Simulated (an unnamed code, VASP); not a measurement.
## CaF2 (Fluorite) in two plane-wave programs

Aim: how closely do two programs agree when they are given the same cell, functional and k mesh? The cell is taken from a series of VASP runs on this material, whose earlier steps may have relaxed, scaled or displaced it; both programs get it as it stands.

Calculated with the unnamed code; plane waves, with VASP 6.6.1 beside it; band structure at LDA, dielectric response at LDA and single point at LDA.

### 1. Set-up

It takes space group Fm-3m (No. 225, cubic). The conventional cell has a = 5.338 Å, b = 5.338 Å, c = 5.338 Å, α = 90.00°, β = 90.00°, γ = 90.00°. Nearest to Ca lie 8 F at 2.31 Å. Nearest to F lie 4 Ca at 2.31 Å. Farther neighbours and most contacts between anions are not listed.

### 2. VASP: band structure, LDA

Levels along a path test the potential and the projectors away from the mesh points.

Lines of VASP's logs that name or quote its potential files are left out.

Input file INCAR:

```
SYSTEM = CaF2
PREC = Accurate
ENCUT = 520
EDIFF = 1E-06
NELM = 100
ISMEAR = 0
SIGMA = 0.05
LREAL = .FALSE.
ALGO = Normal
GGA = CA
NBANDS = 25
LORBIT = 11
LWAVE = .FALSE.
LCHARG = .FALSE.
KPAR = 2
```

Input file POSCAR:

```
CaF2
1.0
    0.0000000000      2.6688816037      2.6688816037
    2.6688816037      0.0000000000      2.6688816037
    2.6688816037      2.6688816037      0.0000000000
Ca F
1 2
Direct
    0.0000000000      0.0000000000      0.0000000000
    0.2500000000      0.2500000000      0.2500000000
    0.7500000000      0.7500000000      0.7500000000
```

Input file KPOINTS:

```
Automatic mesh
0
Gamma
7 7 7
0 0 0
```

Input file KPOINTS_OPT:

```
Line mode
16
Line-mode
Reciprocal
  0.00000000   0.00000000   0.00000000 GAMMA
  0.50000000   0.00000000   0.50000000 X

  0.50000000   0.00000000   0.50000000 X
  0.50000000   0.25000000   0.75000000 W

  0.50000000   0.25000000   0.75000000 W
  0.37500000   0.37500000   0.75000000 K

  0.37500000   0.37500000   0.75000000 K
  0.00000000   0.00000000   0.00000000 GAMMA

  0.00000000   0.00000000   0.00000000 GAMMA
  0.50000000   0.50000000   0.50000000 L

  0.50000000   0.50000000   0.50000000 L
  0.62500000   0.25000000   0.62500000 U

  0.62500000   0.25000000   0.62500000 U
  0.50000000   0.25000000   0.75000000 W

  0.50000000   0.25000000   0.75000000 W
  0.50000000   0.50000000   0.50000000 L

  0.50000000   0.50000000   0.50000000 L
  0.37500000   0.37500000   0.75000000 K

  0.62500000   0.25000000   0.62500000 U
  0.50000000   0.00000000   0.50000000 X
```

Potentials, in the order of the species: Ca_sv and F (LDA family, release 64).

Started as:

```
> mpirun -np 2 vasp_std
```

Numbers of over 12 decimals in the logs are rounded to 6 here.

What it wrote:

```text
[banner, memory and clock lines left out]
running    2 mpi-ranks, on    1 nodes
 distrk:  each k-point on    1 cores,    2 groups
 distr:  one band on    1 cores,    1 groups

 POSCAR found type information on POSCAR CaF
 POSCAR found :  2 types and       3 ions
 LDA part: xc-table for (Slater(with rela. corr.)+CA(PZ))
 , standard interpolation
 POSCAR, INCAR and KPOINTS ok, starting setup
 FFT: planning ... GRIDC
 FFT: planning ... GRID_SOFT
 FFT: planning ... GRID
 WAVECAR not read
 entering main loop
       N       E                     dE             d eps       ncg     rms          rms(c)
DAV:   1     0.193120538648E+03    0.19312E+03   -0.12971E+04  1000   0.984E+02
DAV:   2    -0.114272919706E+02   -0.20455E+03   -0.19656E+03  1138   0.289E+02
DAV:   3    -0.200822977715E+02   -0.86550E+01   -0.85896E+01  1214   0.599E+01
DAV:   4    -0.202845193120E+02   -0.20222E+00   -0.20208E+00  1241   0.807E+00
DAV:   5    -0.202873656764E+02   -0.28464E-02   -0.28459E-02  1200   0.904E-01    0.770E+00
DAV:   6    -0.190717097437E+02    0.12157E+01   -0.31308E+00  1066   0.118E+01    0.292E+00
DAV:   7    -0.190282521723E+02    0.43458E-01   -0.11178E-01  1167   0.268E+00    0.169E+00
DAV:   8    -0.190072799019E+02    0.20972E-01   -0.34544E-02  1219   0.159E+00    0.261E-01
DAV:   9    -0.190069882017E+02    0.29170E-03   -0.30068E-03  1161   0.429E-01    0.910E-02
DAV:  10    -0.190072404500E+02   -0.25225E-03   -0.37852E-04  1086   0.143E-01    0.200E-02
DAV:  11    -0.190072363361E+02    0.41139E-05   -0.42852E-05  1246   0.466E-02    0.922E-03
DAV:  12    -0.190072351317E+02    0.12045E-05   -0.51519E-06  1243   0.232E-02    0.251E-03
DAV:  13    -0.190072351327E+02   -0.99408E-09   -0.52245E-07   717   0.659E-03
   1 F= -.19007235E+02 E0= -.19007235E+02  d E =-.736324E-31
 Start KPOINTS_OPT (optional k-point list driver)
k-point batch [1-20\160]
       N       E                     dE             ncg
DAV:   1    -0.142437894544E+04   -0.12938E+05     1000
DAV:   2    -0.550616695273E+04   -0.40818E+04     1150
DAV:   3    -0.568402071877E+04   -0.17785E+03     1214
DAV:   4    -0.568732529377E+04   -0.33046E+01     1114
DAV:   5    -0.568738123438E+04   -0.55941E-01     1215
DAV:   6    -0.568738256316E+04   -0.13288E-02     1103
DAV:   7    -0.568738259549E+04   -0.32327E-04     1156
DAV:   8    -0.568738259629E+04   -0.79803E-06      831
[...]
k-point batch [141-160\160]
       N       E                     dE             ncg
DAV:   1    -0.146844870373E+04   -0.19785E+05     1000
DAV:   2    -0.550114092731E+04   -0.40327E+04     1190
DAV:   3    -0.567737467021E+04   -0.17623E+03     1203
DAV:   4    -0.568046696687E+04   -0.30923E+01     1047
DAV:   5    -0.568052208587E+04   -0.55119E-01     1136
DAV:   6    -0.568052333127E+04   -0.12454E-02     1067
DAV:   7    -0.568052336187E+04   -0.30599E-04     1154
DAV:   8    -0.568052336255E+04   -0.67662E-06      714
```

Parts of OUTCAR (step 2):

```text
ion  position               nearest neighbor table
   1  0.000  0.000  0.000-   3 2.31   3 2.31   3 2.31   2 2.31   3 2.31   2 2.31   2 2.31   2 2.31

  LATTYP: Found a face centered cubic cell.
 ALAT       =     5.3377632074

 Subroutine GETGRP returns: Found 48 space group operations
 (whereof 48 operations were pure point group operations)

The static configuration has the point symmetry O_h .

 Found     20 irreducible k-points:

   k-points           NKPTS =     20   k-points in BZ     NKDIM =     20   number of bands    NBANDS=     25

   dimension x,y,z NGX =    28 NGY =   28 NGZ =   28
   dimension x,y,z NGXF=    56 NGYF=   56 NGZF=   56

   ENCUT  =  520.0 eV  38.22 Ry    6.18 a.u.   7.02  7.02  7.02*2*pi/ulx,y,z

   NELECT =      24.0000    total number of electrons

 k-points in reciprocal lattice and weights: Automatic mesh
   0.00000000  0.00000000  0.00000000       0.003
   0.14285714  0.00000000  0.00000000       0.023
   0.28571429  0.00000000  0.00000000       0.023
   0.42857143  0.00000000  0.00000000       0.023
   0.14285714  0.14285714  0.00000000       0.017
   0.28571429  0.14285714  0.00000000       0.070
   0.42857143  0.14285714  0.00000000       0.070
  -0.42857143  0.14285714  0.00000000       0.070
  -0.28571429  0.14285714  0.00000000       0.070
[...]
-0.42857143  0.42857143  0.14285714       0.070
  -0.28571429  0.42857143  0.14285714       0.070

 average (electrostatic) potential at core
       1 -44.9626       2 -76.5063       3 -76.5063

 E-fermi :  -0.6001

 k-point     1 :       0.0000    0.0000    0.0000
  band No.  band energies     occupation
    ...
      8      -3.3710      2.00000
      9      -3.3710      2.00000
     10      -1.2393      2.00000
     11      -1.2393      2.00000
     12      -1.2393      2.00000
     13       6.3471      0.00000
     14       8.3138      0.00000
     15       8.3138      0.00000
     16      10.7788      0.00000
     17      10.7788      0.00000
    ...

 k-point     2 :       0.1429    0.0000    0.0000
  band No.  band energies     occupation
    ...
      8      -3.2658      2.00000
      9      -3.1698      2.00000
     10      -1.4994      2.00000
     11      -1.3439      2.00000
     12      -1.3439      2.00000
     13       6.8805      0.00000
     14       8.3670      0.00000
     15       8.3670      0.00000
     16      10.5635      0.00000
     17      10.7143      0.00000
    ...

 k-point     3 :       0.2857    0.0000    0.0000
  band No.  band energies     occupation
    ...
      8      -3.0065      2.00000
      9      -2.7318      2.00000
     10      -1.9881      2.00000
     11      -1.5903      2.00000
     12      -1.5903      2.00000
     13       7.9571      0.00000
     14       8.4809      0.00000
     15       8.4809      0.00000
     16      10.2673      0.00000
     17      10.5720      0.00000
    ...

  Total       -0.0094675     -0.0094675     -0.0094675     -0.0000000     -0.0000000      0.0000000
  in kB       -0.3989585     -0.3989585     -0.3989585     -0.0000000     -0.0000000      0.0000000
  external PRESSURE =      -0.3989585 kB  Pullay stress =       0.0000000 kB

  energy-cutoff  :      520.00
  volume of cell :       38.02
      direct lattice vectors                 reciprocal lattice vectors
     0.000000000  2.668881604  2.668881604    -0.187344391  0.187344391  0.187344391
     2.668881604  0.000000000  2.668881604     0.187344391 -0.187344391  0.187344391
     2.668881604  2.668881604  0.000000000     0.187344391  0.187344391 -0.187344391

 POSITION                                       TOTAL-FORCE (eV/Angst)
 -----------------------------------------------------------------------------------
      0.00000      0.00000      0.00000        -0.000000     -0.000000      0.000000
      1.33444      1.33444      1.33444        -0.000000     -0.000000     -0.000000
      4.00332      4.00332      4.00332         0.000000      0.000000      0.000000
 -----------------------------------------------------------------------------------
    total drift:                                0.000000      0.000000      0.000000

  FREE ENERGIE OF THE ION-ELECTRON SYSTEM (eV)
  ---------------------------------------------------
  free  energy   TOTEN  =       -19.0072351327 eV

  energy  without entropy=      -19.0072351327  energy(sigma->0) =      -19.00723513

 total charge
# of ion       s       p       d       tot
------------------------------------------
    1        2.026   5.873   0.258   8.157
    2        1.725   4.376   0.000   6.101
    3        1.725   4.376   0.000   6.101
--------------------------------------------------
tot          5.477  14.625   0.258  20.360

[... 3 further parts left out ...]
```

The run ends at a pressure of -0.04 GPa.

### 3. The unnamed code: band structure, LDA

The unnamed code runs on its default PAW (the set named soft_2) files.

The same cell, functional (in two slightly different forms), mesh and smearing now go to the unnamed code, which takes its cutoff from its data sets.

Input file input.yaml:

```yaml
crystal:
  lattice:
    - [0.0, 2.6688816037, 2.6688816037]
    - [2.6688816037, 0.0, 2.6688816037]
    - [2.6688816037, 2.6688816037, 0.0]
  atoms:
    - { symbol: Ca, position: [0.0, 0.0, 0.0] }
    - { symbol: F, position: [0.25, 0.25, 0.25] }
    - { symbol: F, position: [0.75, 0.75, 0.75] }
hamiltonian:
  xc: lda
  pseudopotentials: { kind: paw }
kpoints:
  mp_grid: { grid: [7, 7, 7] }
  band_path:
    path:
      - [0.0, 0.0, 0.0]
      - [0.16667, 0.0, 0.16667]
      - [0.33333, 0.0, 0.33333]
      - [0.5, 0.0, 0.5]
      - [0.5, 0.08333, 0.58333]
      - [0.5, 0.18333, 0.68333]
      - [0.5, 0.25, 0.75]
      - [0.45, 0.3, 0.75]
      - [0.40833, 0.34167, 0.75]
      - [0.35, 0.35, 0.7]
      - [0.225, 0.225, 0.45]
      - [0.075, 0.075, 0.15]
      - [0.03333, 0.03333, 0.03333]
      - [0.23333, 0.23333, 0.23333]
      - [0.4, 0.4, 0.4]
      - [0.51667, 0.46667, 0.51667]
      - [0.55833, 0.38333, 0.55833]
      - [0.60833, 0.28333, 0.60833]
      - [0.60833, 0.25, 0.64167]
      - [0.55833, 0.25, 0.69167]
      - [0.51667, 0.25, 0.73333]
      - [0.5, 0.3, 0.7]
      - [0.5, 0.38333, 0.61667]
      - [0.5, 0.48333, 0.51667]
      - [0.475, 0.475, 0.55]
      - [0.425, 0.425, 0.65]
      - [0.38333, 0.38333, 0.73333]
      - [0.59167, 0.18333, 0.59167]
      - [0.55, 0.1, 0.55]
      - [0.5, 0.0, 0.5]
    npoints: 1
scf:
  occupations: { method: gaussian, width: 0.05 }
  n_extra_bands: 7
output:
  forces: true
  stress: true
  eigenvalues: true
  write_density: true
  write_potential: true
  elf: true
  volumetric_format: npy
```

Started as:

```
> dft run input.yaml --threads 2 --pin off --max-ram 4608MiB --backend cpu --events-out ev --progress --plain --runs-dir out
```

What it wrote:

```text
scf.n_extra_bands = 7 over 12 filled bands (N_el = 24.0): the run solves 19 bands
Engine: dft, x86_64-unknown-linux-gnu
Pseudopotentials: kind: paw
Pseudopotential: Ca, paw, valence charge 10, recommended cutoff 420 eV (normal), Ca.paw
Pseudopotential: F, paw, valence charge 7, recommended cutoff 420 eV (normal), F.paw
Functional definition: SPW92
  exchange = slater_x
  correlation = pw_c
Crystal: 3 atoms, lattice volume = 38.021 Å³
Basis set: ecut = 420 eV, 725 PW (Γ)
Bands: 19, of which v1, the nominal top of the filled ones, is band 12 counted from 1 (11 counted from 0)
Symmetry: 48 space group operations
Space group: Fm-3m (ITA 225), of the structure as read, at distance tolerance 3.4e-5 Å
k-points: 20 of 343
Non-local potential: Ca, projectors of the file, l = 0: 3, l = 1: 2, l = 2: 2
Non-local potential: F, projectors of the file, l = 0: 2, l = 1: 2, l = 2: 1
PAW form: soft (Blöchl's): semilocal exchange-correlation on the pseudo side does not see the compensation charge
PAW frozen core: Ca, regenerated for the run's functional, and the local potential with it (the file was generated under x = pbe(κ = 0.804, μ = 0.219515), c = pbe(β = 0.066725))
PAW frozen core: F, regenerated for the run's functional, and the local potential with it (the file was generated under x = pbe(κ = 0.804, μ = 0.219515), c = pbe(β = 0.066725))
PAW one-centre angular grid: Ca, 110 points (default); XC on 64 Gauss nodes
PAW one-centre angular grid: F, 110 points (default); XC on 64 Gauss nodes
Initial density: superposition of atomic densities (neutral atoms: chi_scale 0, normalization atom), corrected by the library's trained network
Initial wavefunctions: pseudopotential atomic-orbital guess
Functional: x = slater, c = lda
SCF iter   1: F=—  HF=-3366.688165 eV  |F-HF|=—  |Δ(HF+E_count)|=         —  Δρ=1.97e-2  dr2=1.05e-1  ethr=1.77e-3  ⟨swp⟩=7.8  Hψ=2469  notcnv=0  defer=1
preconditioner: auto → none  [insulator: Δε(μ)=7.101 eV  Ē_g=19.758 eV  σ=0.050 eV  W_gap=1.00  n_scr=14 (ndim 8)  ℏωp=28.2 eV  f_vac=0.104  D(μ)=0.00/eV (n_scr^D=0)  ε∞_Penn≈3.0]
SCF iter   2: F=—  HF=-3366.662004 eV  |F-HF|=—  |Δ(HF+E_count)|=   2.62e-2  Δρ=1.04e-2  dr2=1.97e-2  ethr=4.37e-4  ⟨swp⟩=2.0  Hψ=848  notcnv=0  defer=23
SCF iter   3: F=—  HF=-3366.655629 eV  |F-HF|=—  |Δ(HF+E_count)|=   6.37e-3  Δρ=2.04e-3  dr2=7.90e-4  ethr=8.22e-5  ⟨swp⟩=2.0  Hψ=615  notcnv=0  defer=23
SCF iter   4: F=—  HF=-3366.655384 eV  |F-HF|=—  |Δ(HF+E_count)|=   2.45e-4  Δρ=4.62e-4  dr2=2.19e-5  ethr=3.29e-6  ⟨swp⟩=2.0  Hψ=572  notcnv=0  defer=23
SCF iter   5: F=—  HF=-3366.655380 eV  |F-HF|=—  |Δ(HF+E_count)|=   4.33e-6  Δρ=3.24e-5  dr2=1.62e-7  ethr=9.11e-8  ⟨swp⟩=2.0  Hψ=583  notcnv=0  defer=23
SCF iter   6: F=-3366.655380 eV  HF=-3366.655380 eV  |F-HF|=3.11e-9  |Δ(HF+E_count)|=   1.45e-8  Δρ=3.71e-6  dr2=3.79e-9  ethr=4.17e-10  ⟨swp⟩=11.7  Hψ=2242  notcnv=0
SCF 1 converged in 6 iterations: F = -3366.655380 eV  dr2 = 3.79e-9
  greatest PAW one-centre occupation: 0.996 electrons in one spin orbital (limit 2), on the Ca atom at site 0 (counted from 0), in its partial waves of l = 0
NSCF: frozen V_eff on 30 k-points
SCF converged after 6 iterations
Free energy (F): -3366.655380 eV
Harris-Foulkes:  -3366.655380 eV  (|F-HF|=3.11e-9)
Internal energy: -3366.655380 eV  (E = F + TS)
E sigma→0 (E₀):  -3366.655380 eV
Fermi energy:    7.237802 eV
--- Per-component energies (eV) ---
  E_band       = -175.645156
  E_kinetic    = 691.563738
  E_local      = -1730.999455  (includes V_loc(G=0)·N_el)
  E_nonlocal   = 218.396169
  E_hartree    = 610.299080
  E_xc         = -293.423083
  E_vxc        = -374.855535  (∫ρ·V_xc dr)
  E_paw        = -1191.597930  (= ΣΔE_a)
  E_vpaw       = -200.350497  (= ΣTr[D̂ρ^β])
  E_aug_tail   = 0.004064  (compensation charges beyond the density's cutoff)
  E_ewald      = -1671.407632
  E_core_change = 0.509669  (= ΣΔE_core)
  E_smearing   = -0.000000  (= −TS)
  E_closure    = -0.000000  (closes the sum)
  Σ components = -3366.655380   (vs F -3366.655380, Δ=0.00e0)
--- Forces (eV/Å), atoms counted from 1 ---
  atom   1  Ca    -0.00000000     0.00000000     0.00000000
  atom   2  F      0.00000000     0.00000000     0.00000000
  atom   3  F      0.00000000    -0.00000000    -0.00000000
  max |Σ_I F_I| component: 1.16e-17 eV/Å
--- Stress (GPa, compression-positive) ---
       -0.666463       0.000000      -0.000000
        0.000000      -0.666463      -0.000000
        0.000000       0.000000      -0.666463
  P = ⅓ Tr σ = -0.6665 GPa (-6.665 kbar)
--- Band table (eV; the first three rows and the last of 20) ---
  k-point 0: bands = [... 8 lower, 1.1944, 3.3146, 3.3146, 3.3146, 10.9248, 12.8844, 12.8844, 15.3337, ... 3 higher]
  k-point 1: bands = [... 8 lower, 1.3929, 3.0561, 3.2100, 3.2100, 11.4572, 12.9369, 12.9369, 15.1204, ... 3 higher]
  k-point 2: bands = [... 8 lower, 1.8261, 2.5690, 2.9637, 2.9637, 12.5316, 13.0494, 13.0494, 14.8268, ... 3 higher]
  k-point 19: bands = [... 8 lower, 2.2761, 2.5775, 3.2180, 3.4392, 12.0169, 13.5510, 13.7657, 14.0465, ... 3 higher]
```

The job ended after 0.8 s (2 threads of AMD EPYC 7B13 (Zen 3), shared host; peak memory 0.33 GiB).

### 4. Differences

Known differences besides the potentials themselves: the two LDA forms differ slightly; the cutoff is 420 eV in the unnamed code and 520 eV in VASP; VASP's log shows a relativistic correction to its local exchange, the unnamed code's none. Total energies have different zeros and are not compared.

The two programs side by side:

```csv
quantity,unnamed code,VASP,difference
pressure (GPa),-0.67,-0.04,-0.63
pressure without the unnamed code's Pulay correction (GPa),-1.54,-0.04,-1.50
gap over the path points (eV),7.340,7.314,+0.026
```

Levels at points of the path, from each program's valence-band top (eV; 4 filled, then empty):

| k (reciprocal lattice) | unnamed code | VASP |
| --- | --- | --- |
| 0.000 0.000 0.000 | -2.39 -0.27 -0.27 -0.27 7.34 9.30 9.30 | -2.40 -0.27 -0.27 -0.27 7.31 9.28 9.28 |
| 0.167 0.000 0.167 | -1.86 -1.10 -0.25 -0.25 8.26 9.24 9.54 | -1.88 -1.10 -0.26 -0.26 8.23 9.22 9.52 |
| 0.333 0.000 0.333 | -1.98 -0.69 -0.32 -0.32 8.40 10.08 10.44 | -1.99 -0.69 -0.32 -0.32 8.38 10.07 10.42 |
| 0.500 0.000 0.500 | -1.77 -0.41 -0.41 0.00 8.06 9.84 10.39 | -1.77 -0.42 -0.42 0.00 8.04 9.82 10.38 |
| 0.500 0.083 0.583 | -1.69 -0.52 -0.40 -0.02 8.14 9.89 10.30 | -1.69 -0.52 -0.40 -0.02 8.12 9.87 10.29 |
| 0.500 0.183 0.683 | -1.40 -0.85 -0.34 -0.08 8.35 10.07 10.07 | -1.41 -0.86 -0.35 -0.08 8.33 10.05 10.05 |
| 0.500 0.250 0.750 | -1.14 -1.14 -0.32 -0.10 8.42 9.99 10.28 | -1.14 -1.14 -0.33 -0.10 8.40 9.97 10.26 |
| 0.450 0.300 0.750 | -1.35 -0.93 -0.35 -0.11 8.39 10.01 10.13 | -1.36 -0.94 -0.36 -0.11 8.38 10.00 10.11 |
| 0.408 0.342 0.750 | -1.54 -0.79 -0.43 -0.11 8.36 10.05 10.06 | -1.54 -0.80 -0.44 -0.11 8.34 10.03 10.05 |
| 0.350 0.350 0.700 | -1.56 -0.86 -0.52 -0.15 8.43 9.96 10.12 | -1.56 -0.87 -0.53 -0.15 8.41 9.95 10.11 |

Among the levels compared at these points, filled levels agree within 14 meV and empty ones within 26 meV. The unnamed code's pressure holds a Pulay correction of 0.88 GPa; VASP's holds none.

[end of part 1 of 2]

[Lines on the potential files, build, host, timing and source positions are cut from VASP's logs without a mark.]

[Logs are printed without paths, hosts, clocks, repeated set-up lines and the standing remarks that a program may print on its own settings, such as how far it seeks lower states.]

[Hosts, paths, dates, database ids (printed as entryN), source tags and the programs' standing remarks are cut or masked in the printed files.]
